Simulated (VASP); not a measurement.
**Dynamics of SiMo3 at finite temperature**

Wanted: temperature and structure of SiMo3 along a short trajectory. The start is a cell from a database of measured crystal structures.

Main program and level: VASP 6.6.1; PBE; plane waves and PAW (Mo, Si).

**1. Starting point**

It takes space group Pm-3n (No. 223, cubic). The conventional cell has a = 4.889 Å, b = 4.889 Å, c = 4.889 Å, α = 90.00°, β = 90.00°, γ = 90.00°. Mo has 2 Mo at 2.44 Å and 4 Si at 2.73 Å nearest. Nearest to Si lie 12 Mo at 2.73 Å. Farther neighbours are not listed.

**2. Relax the host**

The later steps need the crystal at this functional's own lattice; a raised cutoff keeps the stress reliable while the cell changes.

Contents of INCAR:

```
SYSTEM = SiMo3
PREC = Accurate
ENCUT = 350
EDIFF = 1E-06
NELM = 120
ISMEAR = 1
SIGMA = 0.15
LREAL = .FALSE.
ALGO = Normal
GGA = PE
NBANDS = 30
LASPH = .TRUE.
LORBIT = 11
LWAVE = .FALSE.
LCHARG = .FALSE.
KPAR = 4
IBRION = 2
NSW = 40
ISIF = 3
EDIFFG = -0.02
POTIM = 0.4
```

Contents of POSCAR:

```
SiMo3
1.0
    4.8890000000      0.0000000000      0.0000000000
    0.0000000000      4.8890000000      0.0000000000
    0.0000000000      0.0000000000      4.8890000000
Mo Si
6 2
Direct
    0.0000000000      0.5000000000      0.2500000000
    0.0000000000      0.5000000000      0.7500000000
    0.5000000000      0.2500000000      0.0000000000
    0.7500000000      0.0000000000      0.5000000000
    0.5000000000      0.7500000000      0.0000000000
    0.2500000000      0.0000000000      0.5000000000
    0.5000000000      0.5000000000      0.5000000000
    0.0000000000      0.0000000000      0.0000000000
```

Contents of KPOINTS:

```
Automatic mesh
0
Gamma
5 5 5
0 0 0
```

PAW data sets: Mo and Si (PBE family, release 64).

Launch:

```sh
> mpirun -np 4 vasp_std
```

What it wrote:

```text
[banner, memory and clock lines left out]
running    4 mpi-ranks, on    1 nodes
 distrk:  each k-point on    1 cores,    4 groups
 distr:  one band on    1 cores,    1 groups

 POSCAR found type information on POSCAR MoSi
 POSCAR found :  2 types and       8 ions
 LDA part: xc-table for (Slater+PW92), standard interpolation
 POSCAR, INCAR and KPOINTS ok, starting setup
 FFT: planning ... GRIDC
 FFT: planning ... GRID_SOFT
 FFT: planning ... GRID
 WAVECAR not read
 entering main loop
       N       E                     dE             d eps       ncg     rms          rms(c)
DAV:   1     0.109223679586E+03    0.10922E+03   -0.15221E+04   600   0.937E+02
DAV:   2    -0.682030951946E+02   -0.17743E+03   -0.16544E+03   712   0.231E+02
DAV:   3    -0.832420076081E+02   -0.15039E+02   -0.14520E+02   848   0.533E+01
DAV:   4    -0.836333322434E+02   -0.39132E+00   -0.38934E+00   802   0.897E+00
DAV:   5    -0.836416072365E+02   -0.82750E-02   -0.82662E-02   808   0.128E+00    0.402E+01
DAV:   6    -0.800334518509E+02    0.36082E+01   -0.95148E+00   716   0.134E+01    0.149E+01
DAV:   7    -0.794070022885E+02    0.62645E+00   -0.14827E+00   840   0.586E+00    0.303E+00
DAV:   8    -0.793347779224E+02    0.72224E-01   -0.11013E-01   760   0.125E+00    0.499E-01
DAV:   9    -0.793333253986E+02    0.14525E-02   -0.50364E-03   840   0.342E-01    0.269E-01
DAV:  10    -0.793330773205E+02    0.24808E-03   -0.53985E-04   872   0.102E-01    0.458E-02
DAV:  11    -0.793330818855E+02   -0.45650E-05   -0.10447E-04   760   0.416E-02    0.200E-02
DAV:  12    -0.793330758820E+02    0.60035E-05   -0.48568E-06   740   0.121E-02    0.291E-03
DAV:  13    -0.793330747481E+02    0.11339E-05   -0.20347E-07   504   0.242E-03    0.945E-04
DAV:  14    -0.793330746210E+02    0.12716E-06   -0.36573E-08   468   0.103E-03
   1 F= -.79333075E+02 E0= -.79334447E+02  d E =-.793331E+02
 curvature:   0.00 expect dE= 0.000E+00 dE for cont linesearch  0.000E+00
 trial: gam= 0.00000 g(F)=  0.307E-51 g(S)=  0.215E-02 ort = 0.000E+00 (trialstep = 0.100E+01)
 search vector abs. value=  0.215E-02
 bond charge predicted
       N       E                     dE             d eps       ncg     rms          rms(c)
DAV:   1    -0.793342318347E+02   -0.11571E-02   -0.88784E-02   612   0.169E+00    0.716E-01
DAV:   2    -0.793326720430E+02    0.15598E-02   -0.24862E-03   684   0.272E-01    0.292E-01
DAV:   3    -0.793323586449E+02    0.31340E-03   -0.12906E-03   756   0.168E-01    0.216E-02
DAV:   4    -0.793323461764E+02    0.12469E-04   -0.16590E-04   734   0.499E-02    0.265E-02
DAV:   5    -0.793323464760E+02   -0.29964E-06   -0.25939E-05   770   0.254E-02    0.940E-03
DAV:   6    -0.793323481555E+02   -0.16794E-05   -0.21412E-06   532   0.669E-03    0.313E-03
DAV:   7    -0.793323491933E+02   -0.10378E-05   -0.54841E-07   432   0.282E-03    0.457E-04
DAV:   8    -0.793323490410E+02    0.15224E-06   -0.94498E-08   420   0.161E-03
   2 F= -.79332349E+02 E0= -.79333988E+02  d E =0.725580E-03
 trial-energy change:    0.000726  1 .order    0.000791   -0.002151    0.003734
 step:   0.3813(harm=  0.3656)  dis= 0.00000  next Energy=   -79.333488 (dE=-0.414E-03)
 bond charge predicted
       N       E                     dE             d eps       ncg     rms          rms(c)
DAV:   1    -0.793342774602E+02   -0.19283E-02   -0.33952E-02   612   0.105E+00    0.443E-01
DAV:   2    -0.793336540524E+02    0.62341E-03   -0.96089E-04   648   0.169E-01    0.181E-01
DAV:   3    -0.793335082910E+02    0.14576E-03   -0.49301E-04   750   0.104E-01    0.131E-02
DAV:   4    -0.793334963521E+02    0.11939E-04   -0.64313E-05   710   0.310E-02    0.165E-02
DAV:   5    -0.793334934411E+02    0.29111E-05   -0.10174E-05   754   0.159E-02    0.573E-03
DAV:   6    -0.793334924897E+02    0.95135E-06   -0.78656E-07   428   0.417E-03
   3 F= -.79333492E+02 E0= -.79334969E+02  d E =-.417869E-03
 curvature:  -0.18 expect dE=-0.461E-06 dE for cont linesearch -0.461E-06
 trial: gam= 0.00000 g(F)=  0.102E-50 g(S)=  0.253E-05 ort =-0.737E-04 (trialstep = 0.876E+00)
 search vector abs. value=  0.253E-05
 reached required accuracy - stopping structural energy minimisation
```

Wall time 9.8 s (4 MPI ranks of AMD EPYC 9R45, shared host); peak memory 0.6 GiB; 37 s of CPU time.

The logs omit lines about the potential files and the build; timing stands in the text.

Parts of OUTCAR (step 2):

```text
ion  position               nearest neighbor table
   1  0.000  0.500  0.250-   2 2.44   2 2.44   8 2.73   7 2.73   8 2.73   7 2.73   4 2.99   5 2.99
                             4 2.99   6 2.99   6 2.99   3 2.99   5 2.99   3 2.99
   2  0.000  0.500  0.750-   1 2.44   1 2.44   8 2.73   7 2.73   8 2.73   7 2.73   4 2.99   5 2.99
                             4 2.99   6 2.99   6 2.99   3 2.99   5 2.99   3 2.99
   3  0.500  0.250  0.000-   5 2.44   5 2.44   8 2.73   7 2.73   7 2.73   8 2.73   4 2.99   4 2.99
                             6 2.99   1 2.99   6 2.99   1 2.99   2 2.99   2 2.99
   4  0.750  0.000  0.500-   6 2.44   6 2.44   8 2.73   8 2.73   7 2.73   7 2.73   3 2.99   3 2.99
                             5 2.99   5 2.99   1 2.99   2 2.99   1 2.99   2 2.99
   5  0.500  0.750  0.000-   3 2.44   3 2.44   8 2.73   7 2.73   7 2.73   8 2.73   1 2.99   4 2.99
                             6 2.99   4 2.99   6 2.99   1 2.99   2 2.99   2 2.99
   6  0.250  0.000  0.500-   4 2.44   4 2.44   8 2.73   8 2.73   7 2.73   7 2.73   3 2.99   3 2.99
                             5 2.99   1 2.99   1 2.99   2 2.99   5 2.99   2 2.99
   7  0.500  0.500  0.500-   1 2.73   2 2.73   3 2.73   4 2.73   5 2.73   6 2.73   3 2.73   5 2.73
                             4 2.73   6 2.73   1 2.73   2 2.73
   8  0.000  0.000  0.000-   1 2.73   2 2.73   3 2.73   4 2.73   5 2.73   6 2.73   4 2.73   6 2.73
                             1 2.73   2 2.73   3 2.73   5 2.73

  LATTYP: Found a simple cubic cell.
 ALAT       =     4.8890000000

 Subroutine GETGRP returns: Found 48 space group operations
 (whereof 24 operations were pure point group operations)

The static configuration has the point symmetry T_h .
 The point group associated with its full space group is O_h .

 Found     10 irreducible k-points:

   k-points           NKPTS =     10   k-points in BZ     NKDIM =     10   number of bands    NBANDS=     30

   dimension x,y,z NGX =    30 NGY =   30 NGZ =   30
   dimension x,y,z NGXF=    60 NGYF=   60 NGZF=   60

   ENCUT  =  350.0 eV  25.72 Ry    5.07 a.u.   7.46  7.46  7.46*2*pi/ulx,y,z

   NELECT =      44.0000    total number of electrons

 k-points in reciprocal lattice and weights: Automatic mesh
   0.00000000  0.00000000  0.00000000       0.008
   0.20000000  0.00000000  0.00000000       0.048
   0.40000000  0.00000000  0.00000000       0.048
   0.20000000  0.20000000  0.00000000       0.096
   0.40000000  0.20000000  0.00000000       0.192
   0.40000000  0.40000000  0.00000000       0.096
   0.20000000  0.20000000  0.20000000       0.064
   0.40000000  0.20000000  0.20000000       0.192
   0.40000000  0.40000000  0.20000000       0.192
   0.40000000  0.40000000  0.40000000       0.064

 average (electrostatic) potential at core
       1 -35.3636       2 -35.3636       3 -35.3636       4 -35.3636       5 -35.3636
       6 -35.3636       7 -81.4788       8 -81.4788

 E-fermi :   8.1981

 k-point     1 :       0.0000    0.0000    0.0000
  band No.  band energies     occupation
    ...
     16       6.0015      2.00000
     17       6.0015      2.00000
     18       6.0015      2.00000
     19       6.5860      2.00000
     20       6.5860      2.00000
     21       9.3958     -0.00000
     22       9.3958     -0.00000
     23       9.3958     -0.00000
     24      10.3744     -0.00000
     25      10.5235     -0.00000
    ...

 k-point     2 :       0.2000    0.0000    0.0000
  band No.  band energies     occupation
    ...
     16       5.9774      2.00000
     17       6.1996      2.00000
     18       6.1996      2.00000
     19       6.6954      2.00000
     20       6.7847      2.00000
     21       8.7690     -0.00000
     22       9.1908     -0.00000
     23       9.1908     -0.00000
     24      10.0335     -0.00000
     25      10.1878     -0.00000
    ...

 k-point     3 :       0.4000    0.0000    0.0000
  band No.  band energies     occupation
    ...
     17       5.8692      2.00000
     18       5.8692      2.00000
     19       6.4829      2.00000
     20       6.6524      2.00000
     21       7.8818      2.01110
     22       9.0850     -0.00000
     23       9.0850     -0.00000
     24       9.3263     -0.00000
     25       9.6803     -0.00000
     26       9.7769     -0.00000
    ...

  Total        0.0132114      0.0132114      0.0132114      0.0000000     -0.0000000      0.0000000
  in kB        0.1815200      0.1815200      0.1815200      0.0000000     -0.0000000      0.0000000
  external PRESSURE =       0.1815200 kB  Pullay stress =       0.0000000 kB

  energy-cutoff  :      350.00
  volume of cell :      116.61
      direct lattice vectors                 reciprocal lattice vectors
     4.885532280  0.000000000  0.000000000     0.204685988  0.000000000 -0.000000000
    -0.000000000  4.885532280 -0.000000000    -0.000000000  0.204685988  0.000000000
     0.000000000 -0.000000000  4.885532280    -0.000000000  0.000000000  0.204685988

 POSITION                                       TOTAL-FORCE (eV/Angst)
 -----------------------------------------------------------------------------------
     -0.00000      2.44277      1.22138        -0.000000     -0.000000     -0.000000
     -0.00000      2.44277      3.66415         0.000000      0.000000      0.000000
      2.44277      1.22138     -0.00000         0.000000      0.000000      0.000000
      3.66415     -0.00000      2.44277        -0.000000     -0.000000     -0.000000
      2.44277      3.66415     -0.00000        -0.000000     -0.000000      0.000000
      1.22138     -0.00000      2.44277         0.000000     -0.000000      0.000000
      2.44277      2.44277      2.44277         0.000000      0.000000     -0.000000
     -0.00000      0.00000     -0.00000         0.000000      0.000000     -0.000000
 -----------------------------------------------------------------------------------
    total drift:                                0.000000      0.000000      0.000000

  FREE ENERGIE OF THE ION-ELECTRON SYSTEM (eV)
  ---------------------------------------------------
  free  energy   TOTEN  =       -79.3334924897 eV

  energy  without entropy=      -79.3379213320  energy(sigma->0) =      -79.33496877

 reached required accuracy - stopping structural energy minimisation

 total charge
# of ion       s       p       d       tot
------------------------------------------
    1        0.463   0.545   4.503   5.510
    2        0.463   0.545   4.503   5.510
    3        0.463   0.545   4.503   5.510
    4        0.463   0.545   4.503   5.510
    5        0.463   0.545   4.503   5.510
    6        0.463   0.545   4.503   5.510
    7        0.710   0.899   0.000   1.609
    8        0.710   0.899   0.000   1.609
--------------------------------------------------
tot          4.195   5.068  27.016  36.278

[... 3 further parts left out ...]
```

CONTCAR:

```
SiMo3
   1.00000000000000
     4.8855322798293779    0.0000000000000000    0.0000000000000000
    -0.0000000000000000    4.8855322798293779   -0.0000000000000000
     0.0000000000000000   -0.0000000000000000    4.8855322798293779
  Mo              Si
     6     2
Direct
     0.0000000000000000    0.5000000000000000    0.2500000000000000
     0.0000000000000000    0.5000000000000000    0.7500000000000000
     0.5000000000000000    0.2500000000000000    0.0000000000000000
     0.7500000000000000    0.0000000000000000    0.5000000000000000
     0.5000000000000000    0.7500000000000000    0.0000000000000000
     0.2500000000000000    0.0000000000000000    0.5000000000000000
     0.5000000000000000    0.5000000000000000    0.5000000000000000
     0.0000000000000000    0.0000000000000000    0.0000000000000000
```

The k-mesh is coarse for a metal. The data set Mo keeps the semicore shell frozen, which is cheaper and a little less accurate. The run keeps the 48 symmetry operations of its start, so it cannot find a distortion of lower symmetry.

Little changed from the start: no atom moved by 0.005 Å and no cell edge by 0.1 %.

Numbers from this step:

```
electronic cycles                               : 28
electrons                                       : 44
free energy (TOTEN)                             : -79.3335 eV
energy at zero smearing                         : -79.3350 eV
Fermi energy                                    : 8.198 eV
labelled metallic, from the levels on this mesh : yes
```

The run ended after 3 ionic steps, 0.000 eV below its first step, once forces and stress met EDIFFG = -0.02.

[end of part 1 of 5]

[Lines on the potential files, build, host, timing and source positions are cut from VASP's logs without a mark.]

[Logs are printed without paths, hosts, clocks, repeated set-up lines and the standing remarks that a program may print on its own settings, such as how far it seeks lower states.]

[Hosts, paths, dates, database ids (printed as entryN), source tags and the programs' standing remarks are cut or masked in the printed files.]

[Runs that stopped without an error message from VASP are left out.]
